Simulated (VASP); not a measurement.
# SrCa (P-6m2) in VASP: further runs

The runs below take SrCa through single point, with PBEsol.

All numbers are computed with VASP 6.6.1; they aren't measurements. Logs are shortened: lines on timing, memory, paths and dates and some standing lists are left out, and cuts for length are marked.

### Step 1. The crystal as given

It takes space group P-6m2 (No. 187, hexagonal). Conventional cell: a = 4.156 Å, b = 4.156 Å, c = 6.834 Å, α = 90.00°, β = 90.00°, γ = 120.00°. Around Sr (site symmetry -6m2) lie 6 Sr at 4.16 Å and 6 Ca at 4.18 Å. Around Ca (site symmetry -6m2) lie 6 Ca at 4.16 Å and 6 Sr at 4.18 Å.

The cell comes from a database or a generator and needn't be the stable form of this composition.

### Step 2. Single point, PBEsol

INCAR

```
SYSTEM = SrCa
PREC = Accurate ; ENCUT = 520
EDIFF = 1E-6 ; ISMEAR = 1
SIGMA = 0.1 ; LREAL = .FALSE.
LASPH = .TRUE. ; NELM = 80
ALGO = Normal ; ISIF = 2
LWAVE = .FALSE. ; LCHARG = .FALSE.
GGA = PS ; NBANDS = 17
```

KPOINTS

```
regular mesh
0
G
  8 8 5
  0 0 0
```

POSCAR

```
SrCa
1.0
    4.1556787835      0.0000000000      0.0000000000
   -2.0778393918      3.5989228092      0.0000000000
    0.0000000000      0.0000000000      6.8337048864
Sr Ca
1 1
Direct
    0.6666666667      0.3333333333      0.5000000000
    0.0000000000      0.0000000000      0.0000000000
```

Potentials or basis: VASP PAW PBE potentials, release 64 (Sr_sv, Ca_sv).

Command:

```bash
$ cat potpaw_PBE.64/Sr_sv/POTCAR potpaw_PBE.64/Ca_sv/POTCAR > POTCAR
$ mpirun -np 1 vasp_std > vasp.out
```

OUTCAR:

```text
SYSTEM = SrCa
   PREC = Accurate
   ENCUT = 520
   EDIFF = 1E-6
   ISMEAR = 1
   LREAL = .FALSE.
   LASPH = .TRUE.
   NELM = 80
   ISIF = 2
   GGA = PS

 ion  position               nearest neighbor table
   1  0.667  0.333  0.500-
   2  0.000  0.000  0.000-

  LATTYP: Found a hexagonal cell.
 ALAT       =     4.1556787835
 C/A-ratio  =     1.6444256745

  Lattice vectors:

 A1 = (   4.1556787835,   0.0000000000,   0.0000000000)
 A2 = (  -2.0778393918,   3.5989228092,   0.0000000000)
 A3 = (   0.0000000000,   0.0000000000,   6.8337048864)

Analysis of symmetry for initial positions (statically):
=====================================================================
 Subroutine PRICEL returns:
 Original cell was already a primitive cell.

 Routine SETGRP: Setting up the symmetry group for a
 hexagonal supercell.

 Subroutine GETGRP returns: Found 12 space group operations
 (whereof 12 operations were pure point group operations)
 out of a pool of 24 trial point group operations.

The static configuration has the point symmetry D_3h.

Analysis of symmetry for dynamics (positions and initial velocities):
=====================================================================
 Subroutine PRICEL returns:
 Original cell was already a primitive cell.

 Routine SETGRP: Setting up the symmetry group for a
 hexagonal supercell.

 Subroutine GETGRP returns: Found 12 space group operations
 (whereof 12 operations were pure point group operations)
 out of a pool of 24 trial point group operations.

The dynamic configuration has the point symmetry D_3h.

 Subroutine INISYM returns: Found 12 space group operations
 (whereof 12 operations are pure point group operations),
 and found     1 'primitive' translations

----------------------------------------------------------------------------------------

                                     Primitive cell

  volume of cell :     102.2047

  direct lattice vectors                    reciprocal lattice vectors
     4.155678783  0.000000000  0.000000000     0.240634576  0.138930460  0.000000000
    -2.077839392  3.598922809  0.000000000     0.000000000  0.277860919  0.000000000
     0.000000000  0.000000000  6.833704886     0.000000000  0.000000000  0.146333507

  length of vectors
     4.155678783  4.155678275  6.833704886     0.277860885  0.277860919  0.146333507

  position of ions in fractional coordinates (direct lattice)
     0.666666667  0.333333333  0.500000000
     0.000000000  0.000000000  0.000000000

  ion indices of the primitive-cell ions
   primitive index   ion index
                 1           1
                 2           2

----------------------------------------------------------------------------------------

 KPOINTS: regular mesh

Automatic generation of k-mesh.
 Grid dimensions read from file:
 generate k-points for:    8    8    5

 Generating k-lattice:

  Cartesian coordinates                     Fractional coordinates (reciprocal lattice)
     0.030079322  0.017366307  0.000000000     0.125000000  0.000000000  0.000000000
     0.000000000  0.034732615  0.000000000     0.000000000  0.125000000  0.000000000
     0.000000000  0.000000000  0.029266701     0.000000000  0.000000000  0.200000000

  Length of vectors
     0.034732611  0.034732615  0.029266701

  Shift w.r.t. Gamma in fractional coordinates (k-lattice)
     0.000000000  0.000000000  0.000000000

 Subroutine IBZKPT returns following result:
 ===========================================

 Found     30 irreducible k-points:

 Following reciprocal coordinates:
            Coordinates               Weight
  0.000000  0.000000  0.000000      1.000000
  0.125000 -0.000000  0.000000      6.000000
  0.250000 -0.000000  0.000000      6.000000
  0.375000 -0.000000  0.000000      6.000000
  0.500000 -0.000000  0.000000      3.000000
  0.125000  0.125000  0.000000      6.000000
[... 16 lines left out ...]
  0.250000 -0.000000  0.400000     12.000000
  0.375000 -0.000000  0.400000     12.000000
 [... further k-points ...]
   k-points           NKPTS =     30   k-points in BZ     NKDIM =     30   number of bands    NBANDS=     17
   number of dos      NEDOS =    301   number of ions     NIONS =      2
   total plane-waves  NPLWV =  55296
   dimension x,y,z NGX =    32 NGY =   32 NGZ =   54
   dimension x,y,z NGXF=    64 NGYF=   64 NGZF=  108
   ions per type =               1   1
   NGX,Y,Z   is equivalent  to a cutoff of  12.80, 12.80, 13.14 a.u.
   NGXF,Y,Z  is equivalent  to a cutoff of  25.60, 25.60, 26.27 a.u.
 SYSTEM =  SrCa
   PREC   = accura    normal or accurate (medium, high low for compatibility)
   ISTART =      0    job   : 0-new  1-cont  2-samecut
   ICHARG =      2    charge: 1-file 2-atom 10-const
   ISPIN  =      1    spin polarized calculation?
   LNONCOLLINEAR =      F non collinear calculations
   LSORBIT =      F    spin-orbit coupling
   LASPH  =      T    aspherical Exc in radial PAW
   ENCUT  =  520.0 eV  38.22 Ry    6.18 a.u.   7.73  7.73 12.71*2*pi/ulx,y,z
   NELM   =     80;   NELMIN=  2; NELMDL= -5     # of ELM steps
   EDIFF  = 0.1E-05   stopping-criterion for ELM
   LREAL  =      F    real-space projection
   EDIFFG = 0.1E-04   stopping-criterion for IOM
   NSW    =      0    number of steps for IOM
   IBRION =     -1    ionic relax: 0-MD 1-quasi-New 2-CG
   NFREE  =      0    steps in history (QN), initial steepest desc. (CG)
   ISIF   =      2    stress and relaxation
   ISYM   =      2    0-nonsym 1-usesym 2-fastsym
   POTIM  = 0.5000    time-step for ionic-motion
   TEBEG  =    0.0;   TEEND  =   0.0 temperature during run
   PSTRESS=    0.0 pullay stress
   NELECT =      20.0000    total number of electrons
   NUPDOWN=      -1.0000    fix difference up-down
   EMIN   =  10.00;   EMAX   =-10.00  energy-range for DOS
   EFERMI =   0.00;   METHOD = LEGACY
   ISMEAR =     1;   SIGMA  =   0.10  broadening in eV -4-tet -1-fermi 0-gaus
   EFERMI_NEDOS =   21; number of points for ismear=-14 and -15
   IALGO  =     38    algorithm
   IMIX   =      4    mixing-type and parameters
     AMIX     =   0.40;   BMIX     =  1.00
     AMIX_MAG =   1.60;   BMIX_MAG =  1.00
  volume/ion in A,a.u.               =      51.10       344.86
  Fermi-wavevector in a.u.,A,eV,Ry     =   0.950447  1.796084 12.290817  0.903350
  Thomas-Fermi vector in A             =   2.078825
   LORBIT       =      0    0 simple, 1 ext, 2 COOP (PROOUT), +10 PAW based schemes
   GGA     = PS    functional components
   LHFCALC =     F    Hartree Fock is set to
   AEXX    =    0.0000 exact exchange contribution
   IVDW    =     0    specifies the selected vdW correction
   LEPSILON=     F    determine dielectric tensor
   LRPA    =     F    only Hartree local field effects (RPA)
 non-spin polarized calculation
 Methfessel and Paxton  Order N= 1 SIGMA  =   0.10
  energy-cutoff  :      520.00
  volume of cell :      102.20
 maximum number of plane-waves:      2779
 NGX is ok and might be reduce to    32
   NGX = 15   NGY = 15   NGZ = 25

 number of electron      19.9999998 magnetization

 Free energy of the ion-electron system (eV)
  ---------------------------------------------------
  ext. energy  EPLUGINS =         0.00000000
  ---------------------------------------------------
  free energy    TOTEN  =        -3.89258773 eV

  energy without entropy =       -3.89424708  energy(sigma->0) =       -3.89314085

 E-fermi :   1.5224     XC(G=0):  -7.4476

 val. band max:        1.4670736026   @ k =   0.2500   0.2500   0.2000
 cond. band min:       1.5301960868   @ k =   0.2500   0.1250   0.0000
 fundamental gap:      0.0631224841
 Fermi energy:         1.5223631921

 k-point     1 :       0.0000    0.0000    0.0000
  band No.  band energies     occupation
      1     -40.7824      2.00000
      2     -34.9363      2.00000
      3     -21.8288      2.00000
      4     -21.7990      2.00000
      5     -21.7990      2.00000
      6     -16.9277      2.00000
[... 9 lines left out ...]
     16       4.1391      0.00000
     17       4.2537      0.00000

 k-point     2 :       0.1250   -0.0000    0.0000
  band No.  band energies     occupation
      1     -40.7818      2.00000
      2     -34.9343      2.00000
      3     -21.8278      2.00000
      4     -21.8068      2.00000
      5     -21.8009      2.00000
      6     -16.9237      2.00000
[... 9 lines left out ...]
     16       4.0449      0.00000
     17       4.1374      0.00000

 k-point     3 :       0.2500   -0.0000    0.0000
  band No.  band energies     occupation
      1     -40.7805      2.00000
      2     -34.9295      2.00000
      3     -21.8256      2.00000
      4     -21.8252      2.00000
      5     -21.8056      2.00000
      6     -16.9510      2.00000
[... 9 lines left out ...]
     16       4.1451      0.00000
     17       4.2830      0.00000

 k-point     4 :       0.3750   -0.0000    0.0000
  band No.  band energies     occupation
      1     -40.7792      2.00000
      2     -34.9247      2.00000
      3     -21.8443      2.00000
      4     -21.8226      2.00000
      5     -21.8102      2.00000
      6     -17.0204      2.00000
[... 9 lines left out ...]
     16       4.6836      0.00000
     17       4.7815      0.00000
[... 343 lines left out ...]
      1     -40.7818      2.00000
      2     -34.9343      2.00000
      3     -21.8274      2.00000
      4     -21.8068      2.00000
      5     -21.8009      2.00000
      6     -16.9253      2.00000
[... 9 lines left out ...]
     16       3.8952      0.00000
     17       4.7377      0.00000

 k-point    23 :       0.2500   -0.0000    0.4000
  band No.  band energies     occupation
      1     -40.7805      2.00000
      2     -34.9295      2.00000
      3     -21.8256      2.00000
      4     -21.8250      2.00000
      5     -21.8055      2.00000
      6     -16.9508      2.00000
[... 9 lines left out ...]
     16       4.0679      0.00000
     17       4.8126      0.00000

 k-point    24 :       0.3750   -0.0000    0.4000
  band No.  band energies     occupation
      1     -40.7792      2.00000
      2     -34.9247      2.00000
      3     -21.8444      2.00000
      4     -21.8226      2.00000
      5     -21.8102      2.00000
      6     -17.0200      2.00000
[... 9 lines left out ...]
     16       4.4689      0.00000
     17       5.0227      0.00000

 [... further k-points ...]
[... 5 lines left out ...]
  --------------------------------------------------------------------------------------
  -------------------------------------------------------------------------------------
  Total       -0.7707277     -0.7707274     -0.7307192      0.0000000      0.0000000     -0.0000000
  in kB      -12.0820551    -12.0820512    -11.4548758      0.0000000      0.0000000     -0.0000000
  external PRESSURE =     -11.8729940 kB  Pullay stress =       0.0000000 kB

 VOLUME and BASIS-vectors are now :
 -----------------------------------------------------------------------------
  energy-cutoff  :      520.00
  volume of cell :      102.20
      direct lattice vectors                 reciprocal lattice vectors
     4.155678783  0.000000000  0.000000000     0.240634576  0.138930460  0.000000000
    -2.077839392  3.598922809  0.000000000     0.000000000  0.277860919  0.000000000
     0.000000000  0.000000000  6.833704886     0.000000000  0.000000000  0.146333507

 POSITION                                       TOTAL-FORCE (eV/Angst)
 -----------------------------------------------------------------------------------
      2.07784      1.19964      3.41685         0.000000      0.000000      0.000000
      0.00000      0.00000      0.00000        -0.000000      0.000000      0.000000
 -----------------------------------------------------------------------------------
    total drift:                               -0.000000      0.000001      0.000000

  FREE ENERGIE OF THE ION-ELECTRON SYSTEM (eV)
  ---------------------------------------------------
  free  energy   TOTEN  =        -3.8925877258 eV

  energy  without entropy=       -3.8942470841  energy(sigma->0) =       -3.89314085
```

It took 28 s on 1 thread of Intel Xeon Platinum 8488C (Sapphire Rapids), shared host; peak memory 0.25 GiB.

Results:

```
Free energy            : -3.8926 eV
Pressure               : -1.2 GPa
Band gap on the k mesh : none (metal or under the smearing width)
```

Caveat: the PAW data sets were made with another functional, which shifts forces and pressure a little.

### Step 3. Single point, PBEsol

This run uses another cell than the first one, of 52.10 Å³/atom, 1.020 times its volume.

INCAR

```
SYSTEM = SrCa
ALGO     = Normal         ! electronic algorithm
EDIFF    = 1E-7           ! SCF threshold, eV
ENCUT    = 520            ! plane-wave cutoff, eV
GGA      = PS             ! functional
ISIF     = 2              ! what is computed and relaxed
ISMEAR   = 1              ! smearing method
LASPH    = .TRUE.         ! aspherical terms in the spheres
LCHARG   = .TRUE.         ! write CHGCAR
LELF     = .TRUE.         ! ELF
LREAL    = .FALSE.        ! projectors in reciprocal space
LVHAR    = .TRUE.       
LWAVE    = .FALSE.        ! write WAVECAR
NBANDS   = 17             ! bands
NELM     = 100            ! most SCF steps
PREC     = Accurate       ! precision mode
SIGMA    = 0.1            ! smearing width, eV
```

KPOINTS

```
k-points
0
G
  8 8 5
  0 0 0
```

POSCAR

```
SrCa
1.0
    4.1826644668      0.0000000000      0.0000000000
   -2.0913322334      3.6222930927      0.0000000000
    0.0000000000      0.0000000000      6.8780808369
Sr Ca
1 1
Direct
    0.6666666667      0.3333333333      0.5000000000
    0.0000000000      0.0000000000      0.0000000000
```

Potentials or basis: VASP PAW PBE potentials, release 64 (Sr_sv, Ca_sv).

Command:

```bash
$ cat potpaw_PBE.64/Sr_sv/POTCAR potpaw_PBE.64/Ca_sv/POTCAR > POTCAR
$ mpirun -np 1 vasp_std > vasp.out
```

Wall time 31 s (1 thread of Intel Xeon Platinum 8488C (Sapphire Rapids), shared host); peak memory 0.25 GiB.

It converged, with:

| Item | Value |
| --- | --- |
| Free energy | -3.8767 eV |
| Pressure | -1.4 GPa |
| Band gap on the k mesh | none (metal or under the smearing width) |

Levels at points of the mesh, in eV from the Fermi level:
```csv
k point,band 8,band 9,band 10,band 11,band 12,band 13
"(0.00, 0.00, 0.00)",-18.42,-3.75,-1.13,-0.15,2.05,2.05
"(0.50, 0.00, 0.00)",-18.46,-1.16,-0.62,0.13,0.28,1.22
```

Caveat: the PAW data sets were made with another functional, which shifts forces and pressure a little.

### Step 4. Single point, PBEsol

This run uses another cell than the first one, of 53.11 Å³/atom, 1.039 times its volume.

INCAR

```
PREC     = Accurate       # precision mode
ENCUT    = 520            # plane-wave cutoff, eV
EDIFF    = 1E-7           # SCF threshold, eV
ISMEAR   = 1              # smearing method
SIGMA    = 0.1            # smearing width, eV
LREAL    = F              # projectors in reciprocal space
LASPH    = T              # aspherical terms in the spheres
NELM     = 80             # most SCF steps
ALGO     = Normal         # electronic algorithm
ISIF     = 2              # what is computed and relaxed
LWAVE    = F              # write WAVECAR
LCHARG   = T              # write CHGCAR
GGA      = PS             # functional
LELF     = T              # ELF
LVHAR    = T            
NBANDS   = 17             # bands
```

KPOINTS

```
regular mesh
0
Gamma
  8 8 5
```

POSCAR

```
SrCa
1.0
    4.2093063601      0.0000000000      0.0000000000
   -2.1046531800      3.6453656453      0.0000000000
    0.0000000000      0.0000000000      6.9218914502
Sr Ca
1 1
Direct
    0.6666666667      0.3333333333      0.5000000000
    0.0000000000      0.0000000000      0.0000000000
```

Command:

```bash
$ cat potpaw_PBE.64/Sr_sv/POTCAR potpaw_PBE.64/Ca_sv/POTCAR > POTCAR
$ mpirun -np 1 vasp_std > vasp.out
```

It took 31 s on 1 thread of Intel Xeon Platinum 8488C (Sapphire Rapids), shared host; peak memory 0.25 GiB.

Results (log left out):

- Free energy: -3.8583 eV
- Pressure: -1.6 GPa
- Band gap on the k mesh: none (metal or under the smearing width)

Levels at points of the mesh, in eV from the Fermi level:
```
           k point  band 6  band 7  band 8  band 9  band 10  band 11  band 12  band 13  band 14  band 15
(0.00, 0.00, 0.00)  -18.53  -18.46  -18.46   -3.72    -1.12    -0.16     2.02     2.02     2.04     2.56
(0.50, 0.00, 0.00)  -18.63  -18.50  -18.50   -1.15    -0.63     0.14     0.28     1.20     1.71     2.00
```

Caveat: the PAW data sets were made with another functional, which shifts forces and pressure a little.

### Step 5. Overview

| cell | gap on the mesh (eV) | pressure (GPa) |
| --- | --- | --- |
| P-6m2, 51.1 Å³/atom | none | -1.2 |
| P-6m2, 52.1 Å³/atom | none | -1.4 |
| P-6m2, 53.11 Å³/atom | none | -1.6 |

Alike in all rows: task single point; level PBEsol; potentials or basis VASP PAW PBE potentials, release 64 (Sr_sv, Ca_sv); no spin polarisation; k mesh 8 × 8 × 5; cutoff (eV) 520; smearing methfessel-paxton 0.1 eV.

Every run on the cell as given and a fine mesh finds a metal.

Caveats: the PAW data sets were made with another functional, which shifts forces and pressure a little.

Absolute energies hang on the potentials; compare differences alone.
